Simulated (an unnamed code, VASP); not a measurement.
# CaC2 in two plane-wave programs, part 2 of 2

Wanted: the spread between two codes on one cell, functional and k mesh.

VASP 6.6.1 and the unnamed code.

So far. Step 2 (unnamed code: single point, r2SCAN): The run ends at a pressure of -0.40 GPa, with forces up to 0.16 eV/Å.

## (3) VASP: single point, r2SCAN

Level of this step: r2SCAN; plane waves and PAW (C, Ca_sv, C) (VASP).

The same cell, functional, mesh and smearing now go to VASP, with its own data sets and cutoff.

Lines of VASP's logs that name or quote its potential files are left out.

INCAR reads:

```
SYSTEM = CaC2
PREC = Accurate
ENCUT = 400
EDIFF = 1E-05
NELM = 100
ISMEAR = 0
SIGMA = 0.05
LREAL = Auto
ALGO = Normal
METAGGA = R2SCAN
LASPH = .TRUE.
NBANDS = 96
LWAVE = .FALSE.
LCHARG = .FALSE.
KPAR = 2
NCORE = 4
ICORELEVEL = 1
```

POSCAR reads:

```
CaC2
1.0
    7.1577978666     -3.8305872500      0.0000000000
    7.1577978666      3.8305872500      0.0000000000
   -2.1642492833      0.0000000000      7.0929296546
C Ca C
1 8 15
Direct
    0.0396112150      0.0396112150      0.5643075300
    0.3987046650      0.3987046650      0.7535103500
    0.3987046650      0.8987046650      0.7535103500
    0.8987046650      0.3987046650      0.7535103500
    0.8987046650      0.8987046650      0.7535103500
    0.1012953350      0.1012953350      0.2464896500
    0.1012953350      0.6012953350      0.2464896500
    0.6012953350      0.1012953350      0.2464896500
    0.6012953350      0.6012953350      0.2464896500
    0.0396112150      0.5396112150      0.5643075300
    0.5396112150      0.0396112150      0.5643075300
    0.5396112150      0.5396112150      0.5643075300
    0.4603887850      0.4603887850      0.4356924700
    0.4603887850      0.9603887850      0.4356924700
    0.9603887850      0.4603887850      0.4356924700
    0.9603887850      0.9603887850      0.4356924700
    0.2259289450      0.2259289450      0.0582502100
    0.2259289450      0.7259289450      0.0582502100
    0.7259289450      0.2259289450      0.0582502100
    0.7259289450      0.7259289450      0.0582502100
    0.2740710550      0.2740710550      0.9417497900
    0.2740710550      0.7740710550      0.9417497900
    0.7740710550      0.2740710550      0.9417497900
    0.7740710550      0.7740710550      0.9417497900
```

KPOINTS reads:

```
Automatic mesh
0
Gamma
3 3 2
0 0 0
```

Potentials, in the order of the species: C, Ca_sv and C (PBE family, release 64).

Started as:

```console
$ mpirun -np 8 vasp_std
```

Numbers of over 12 decimals in the logs are rounded to 6 here.

Log:

```text
[banner, memory and clock lines left out]
running    8 mpi-ranks, on    1 nodes
 distrk:  each k-point on    4 cores,    2 groups
 distr:  one band on    4 cores,    1 groups

 POSCAR found type information on POSCAR C CaC
 POSCAR found :  3 types and      24 ions
|                                                                             |
|               ----> ADVICE to this user running VASP <----                  |
|                                                                             |
|     You enforced a specific xc type in the INCAR file but a different       |
|     [... a line on the potential file left out ...]
|     I HOPE YOU KNOW WHAT YOU ARE DOING!                                     |
|                                                                             |

 LDA part: xc-table for (None), standard interpolation
 POSCAR, INCAR and KPOINTS ok, starting setup
 FFT: planning ... GRIDC
 FFT: planning ... GRID_SOFT
 FFT: planning ... GRID
 WAVECAR not read
 entering main loop
       N       E                     dE             d eps       ncg     rms          rms(c)
DAV:   1     0.114552234372E+04    0.11455E+04   -0.61408E+04  1536   0.121E+03
DAV:   2    -0.152036534014E+03   -0.12976E+04   -0.12428E+04  1824   0.387E+02
DAV:   3    -0.257082744355E+03   -0.10505E+03   -0.10410E+03  2056   0.991E+01
DAV:   4    -0.264628744360E+03   -0.75460E+01   -0.75225E+01  2672   0.240E+01
DAV:   5    -0.265200131852E+03   -0.57139E+00   -0.57113E+00  2304   0.433E+00    0.235E+01
DAV:   6    -0.220137900060E+03    0.45062E+02   -0.38419E+01  1904   0.212E+01    0.132E+01
DAV:   7    -0.218750084813E+03    0.13878E+01   -0.17477E+01  1928   0.924E+00    0.595E+00
DAV:   8    -0.218873285455E+03   -0.12320E+00   -0.19686E+00  1936   0.365E+00    0.173E+00
DAV:   9    -0.218828982863E+03    0.44303E-01   -0.35264E-01  1872   0.146E+00    0.330E-01
DAV:  10    -0.218832994802E+03   -0.40119E-02   -0.42114E-02  2560   0.421E-01    0.255E-01
DAV:  11    -0.218833042412E+03   -0.47610E-04   -0.48847E-03  1968   0.162E-01    0.856E-02
DAV:  12    -0.218833450100E+03   -0.40769E-03   -0.78653E-04  1696   0.925E-02    0.323E-02
DAV:  13    -0.218833458185E+03   -0.80842E-05   -0.10023E-04  1744   0.315E-02    0.101E-02
DAV:  14    -0.218833461805E+03   -0.36208E-05   -0.77136E-06  1064   0.980E-03
   1 F= -.21883346E+03 E0= -.21883346E+03  d E =-.344317E-24
```

OUTCAR, selected parts (step 3):

```text
ion  position               nearest neighbor table
   1  0.040  0.040  0.564-  16 1.25   4 2.61   3 2.61
   2  0.399  0.399  0.754-  21 2.57  11 2.61  10 2.61
   3  0.399  0.899  0.754-  22 2.57  12 2.61   1 2.61
   4  0.899  0.399  0.754-  23 2.57  12 2.61   1 2.61
   5  0.899  0.899  0.754-  24 2.57  11 2.61  10 2.61
   6  0.101  0.101  0.246-  17 2.57  15 2.61  14 2.61
   7  0.101  0.601  0.246-  18 2.57  16 2.61  13 2.61
   8  0.601  0.101  0.246-  19 2.57  16 2.61  13 2.61
   9  0.601  0.601  0.246-  20 2.57  15 2.61  14 2.61
  10  0.040  0.540  0.564-  15 1.25   5 2.61   2 2.61
  11  0.540  0.040  0.564-  14 1.25   5 2.61   2 2.61
  12  0.540  0.540  0.564-  13 1.25   4 2.61   3 2.61
  13  0.460  0.460  0.436-  12 1.25   8 2.61   7 2.61
  14  0.460  0.960  0.436-  11 1.25   9 2.61   6 2.61
  15  0.960  0.460  0.436-  10 1.25   9 2.61   6 2.61
  16  0.960  0.960  0.436-   1 1.25   7 2.61   8 2.61
  17  0.226  0.226  0.058-  21 1.25   6 2.57
  18  0.226  0.726  0.058-  22 1.25   7 2.57
  19  0.726  0.226  0.058-  23 1.25   8 2.57
  20  0.726  0.726  0.058-  24 1.25   9 2.57
  21  0.274  0.274  0.942-  17 1.25   2 2.57
  22  0.274  0.774  0.942-  18 1.25   3 2.57
  23  0.774  0.274  0.942-  19 1.25   4 2.57
  24  0.774  0.774  0.942-  20 1.25   5 2.57

  LATTYP: Found a base centered monoclinic cell.
 ALAT       =    14.3155957332
 B/A-ratio  =     0.5351628142
 C/A-ratio  =     0.5180202683
 COS(beta)  =    -0.2918442252

 Subroutine GETGRP returns: Found  2 space group operations
 (whereof  2 operations were pure point group operations)

The static configuration has the point symmetry C_1h.

 Found      8 irreducible k-points:

   k-points           NKPTS =      8   k-points in BZ     NKDIM =      8   number of bands    NBANDS=     96

   dimension x,y,z NGX =    54 NGY =   54 NGZ =   48
   dimension x,y,z NGXF=   108 NGYF=  108 NGZF=   96

   ENCUT  =  400.0 eV  29.40 Ry    5.42 a.u.  13.24 13.24 12.09*2*pi/ulx,y,z

   NELECT =     144.0000    total number of electrons

 k-points in reciprocal lattice and weights: Automatic mesh
   0.00000000  0.00000000  0.00000000       0.056
   0.33333333  0.00000000 -0.00000000       0.222
   0.33333333  0.33333333 -0.00000000       0.111
  -0.33333333  0.33333333  0.00000000       0.111
   0.00000000  0.00000000  0.50000000       0.056
   0.33333333  0.00000000  0.50000000       0.222
   0.33333333  0.33333333  0.50000000       0.111
  -0.33333333  0.33333333  0.50000000       0.111

 the core state eigenenergies are
   1-  1s   -271.1075
   2-  1s  -3980.6084  2s   -417.3076  2p   -338.0500
   3-  1s  -3980.6084  2s   -417.3076  2p   -338.0500
   4-  1s  -3980.6084  2s   -417.3076  2p   -338.0500
   5-  1s  -3980.6084  2s   -417.3076  2p   -338.0499
   6-  1s  -3980.6084  2s   -417.3076  2p   -338.0500
   7-  1s  -3980.6084  2s   -417.3076  2p   -338.0500
   8-  1s  -3980.6084  2s   -417.3076  2p   -338.0500
   9-  1s  -3980.6085  2s   -417.3077  2p   -338.0501
  10-  1s   -271.1075
  11-  1s   -271.1075
  12-  1s   -271.1075
  13-  1s   -271.1075
  14-  1s   -271.1075
  15-  1s   -271.1075
  16-  1s   -271.1075
  17-  1s   -271.1743
  18-  1s   -271.1743
  19-  1s   -271.1743
  20-  1s   -271.1743
  21-  1s   -271.1743
  22-  1s   -271.1743
  23-  1s   -271.1743
  24-  1s   -271.1743

 E-fermi :   0.8813

 k-point     1 :       0.0000    0.0000    0.0000
  band No.  band energies     occupation
    ...
     68       0.1200      2.00000
     69       0.3059      2.00000
     70       0.3059      2.00000
     71       0.3627      2.00000
     72       0.4482      2.00000
     73       4.1303      0.00000
     74       4.1875      0.00000
     75       4.1875      0.00000
     76       4.7556      0.00000
     77       4.7556      0.00000
    ...

 k-point     2 :       0.3333    0.0000   -0.0000
  band No.  band energies     occupation
    ...
     68       0.1526      2.00000
     69       0.2560      2.00000
     70       0.2776      2.00000
     71       0.4487      2.00000
     72       0.5075      2.00000
     73       4.2659      0.00000
     74       4.3626      0.00000
     75       4.5608      0.00000
     76       4.9714      0.00000
     77       5.1620      0.00000
    ...

 k-point     3 :       0.3333    0.3333   -0.0000
  band No.  band energies     occupation
    ...
     68       0.2109      2.00000
     69       0.3674      2.00000
     70       0.3674      2.00000
     71       0.3898      2.00000
     72       0.4847      2.00000
     73       4.6447      0.00000
     74       4.7136      0.00000
     75       4.7136      0.00000
     76       5.1009      0.00000
     77       5.1009      0.00000
    ...

  Total       -1.1643094     -1.7119175     -1.5481561      0.0000000      0.0000000     -0.1627744
  in kB       -4.7959931     -7.0516862     -6.3771245      0.0000000      0.0000000     -0.6704961
  external PRESSURE =      -6.0749346 kB  Pullay stress =       0.0000000 kB

  energy-cutoff  :      400.00
  volume of cell :      388.96
      direct lattice vectors                 reciprocal lattice vectors
     7.157797867 -3.830587250  0.000000000     0.069853887 -0.130528289  0.021314355
     7.157797867  3.830587250  0.000000000     0.069853887  0.130528289  0.021314355
    -2.164249283  0.000000000  7.092929655     0.000000000  0.000000000  0.140985467

 POSITION                                       TOTAL-FORCE (eV/Angst)
 -----------------------------------------------------------------------------------
     -0.65424      0.00000      4.00259         0.014393      0.000000      0.020350
      4.07691      0.00000      5.34460        -0.007314      0.000000     -0.006020
      7.65581      1.91529      5.34460        -0.007359     -0.000010     -0.005969
      7.65581     -1.91529      5.34460        -0.007359      0.000010     -0.005969
     11.23471      0.00000      5.34460        -0.007319      0.000000     -0.006017
      0.91664      0.00000      1.74833         0.007334      0.000000      0.005988
      4.49554      1.91529      1.74833         0.007333     -0.000014      0.005990
      4.49554     -1.91529      1.74833         0.007333      0.000014      0.005990
      8.07444      0.00000      1.74833         0.007389      0.000000      0.006011
      2.92465      1.91529      4.00259         0.014338      0.000000      0.020290
      2.92465     -1.91529      4.00259         0.014338     -0.000000      0.020290
      6.50355      0.00000      4.00259         0.014379      0.000000      0.020329
      5.64779      0.00000      3.09034        -0.014383      0.000000     -0.020333
      9.22669      1.91529      3.09034        -0.014345     -0.000002     -0.020290
      9.22669     -1.91529      3.09034        -0.014345      0.000002     -0.020290
     12.80559      0.00000      3.09034        -0.014404      0.000000     -0.020348
      3.10824      0.00000      0.41316        -0.016559      0.000000      0.018687
      6.68714      1.91529      0.41316        -0.016600      0.000004      0.018722
      6.68714     -1.91529      0.41316        -0.016600     -0.000004      0.018722
     10.26604      0.00000      0.41316        -0.016590      0.000000      0.018725
      1.88531      0.00000      6.67977         0.016554      0.000000     -0.018698
      5.46421      1.91529      6.67977         0.016595      0.000003     -0.018721
      5.46421     -1.91529      6.67977         0.016595     -0.000003     -0.018721
      9.04311      0.00000      6.67977         0.016592      0.000000     -0.018718
 -----------------------------------------------------------------------------------
    total drift:                                0.000086     -0.000000      0.000006

  FREE ENERGIE OF THE ION-ELECTRON SYSTEM (eV)
  ---------------------------------------------------
  free  energy   TOTEN  =      -218.8334618053 eV

  energy  without entropy=     -218.8334618053  energy(sigma->0) =     -218.83346181

[... 3 further parts left out ...]
```

The gap is read on the k-mesh alone, so it is an upper bound where the band edges lie off the mesh. The PAW data sets were made with PBE, which is usual practice but a small mismatch for other functionals.

## (4) Side by side

Known differences besides the PAW data sets themselves: VASP keeps PBE cores, the unnamed code makes them for the functional; the cutoff is 500 eV in the unnamed code and 400 eV in VASP (PREC = Accurate, projectors in real space). Total energies have different zeros and are not compared.

The two programs side by side:

```csv
quantity,unnamed code,VASP,difference
pressure (GPa),-0.40,-0.61,+0.21
gap on the k mesh (eV),2.686,2.693,-0.007
```

At this near-relaxed geometry the largest component of a force difference is 138 meV/Å.

## (5) What moves the difference

The difference is large enough to ask for its cause, so further runs change the set-up of one program at a time, as the table lists.

```csv
run,r.m.s. force difference (meV/Å)
as above,86
"cores kept as stored, as VASP does",99
The unnamed code's larger PAW set (cutoff 800 eV),94
norm-conserving potentials (cutoff 1260 eV),106
```

Wall times of the further runs, in the table's order: the unnamed code 9.9 s, the unnamed code 22 s and the unnamed code 51 s, on 4 threads of Arm Neoverse V2, shared host.

## (6) Summary of results

```yaml
r_m_s_force_difference_single_point_r2scan: 86 meV/Å
```

In words: The r.m.s. force difference is 86 meV/Å (single point, r2SCAN), beyond the 12 meV/Å picked in this series as the mark of a large difference. For single point, r2SCAN: no further run halves the r.m.s. force difference; only the unnamed code's side was varied, and the unnamed code's runs with other potentials lie closer to each other than to VASP, which for this quantity points to VASP's side; this was not tested here. Differences of this kind measure data sets and numerical settings, not the functional's error against experiment.

[Lines on the potential files, build, host, timing and source positions are cut from VASP's logs without a mark.]

[Logs are printed without paths, hosts, clocks, repeated set-up lines and the standing remarks that a program may print on its own settings, such as how far it seeks lower states.]

[Hosts, paths, dates, database ids (printed as entryN), source tags and the programs' standing remarks are cut or masked in the printed files.]
